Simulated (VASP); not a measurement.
A run of VASP 6.6.1 is set up as follows.

Contents of INCAR:

```
  PREC = Accurate
  ENCUT = 600
  EDIFF = 1E-6
  ISMEAR = -1
  SIGMA = 0.05
  LREAL = F
  LASPH = T
  NELM = 120
  ALGO = Normal
  ISIF = 3
  LWAVE = F
  LCHARG = F
  ISPIN = 2
  MAGMOM = 0 4
  LORBIT = 11
  LMAXMIX = 4
  GGA = RE
  IVDW = 12
  IBRION = 2
  NSW = 40
  EDIFFG = -0.02
```

The input KPOINTS:

```
regular mesh
0
Gamma
  9 9 7
```

Contents of POSCAR:

```
MnPt
1.0
    2.8300000000      0.0000000000      0.0000000000
    0.0000000000      2.8300000000      0.0000000000
    0.0000000000      0.0000000000      3.6600000000
Pt Mn
1 1
Direct
    0.5000000000      0.5000000000      0.5000000000
    0.0000000000      0.0000000000      0.0000000000
```

Potentials or basis: VASP PAW PBE potentials, release 64 (Pt, Mn_pv).

The run is started by

```console
$ cat potpaw_PBE.64/Pt/POTCAR potpaw_PBE.64/Mn_pv/POTCAR > POTCAR
$ mpirun -np 1 vasp_std > vasp.out
```

(1) Estimate the relaxed cell.

(2) What does it give for the site moments?

(3) Estimate the net moment.

Answers

(1) a = 2.916 Å, b = 2.916 Å, c = 3.421 Å, α = 90.00°, β = 90.00°, γ = 90.00°.

(2) Pt +0.41; Mn +3.86 μB.

(3) 4.42 μB per cell.

The revPBE+D3(BJ) cell relaxation behind this (2 atoms in its input) took 2.2 min (wall time) on one MPI rank of Intel Xeon 6975P-C (Granite Rapids). The host was shared with other jobs, which can slow a run.
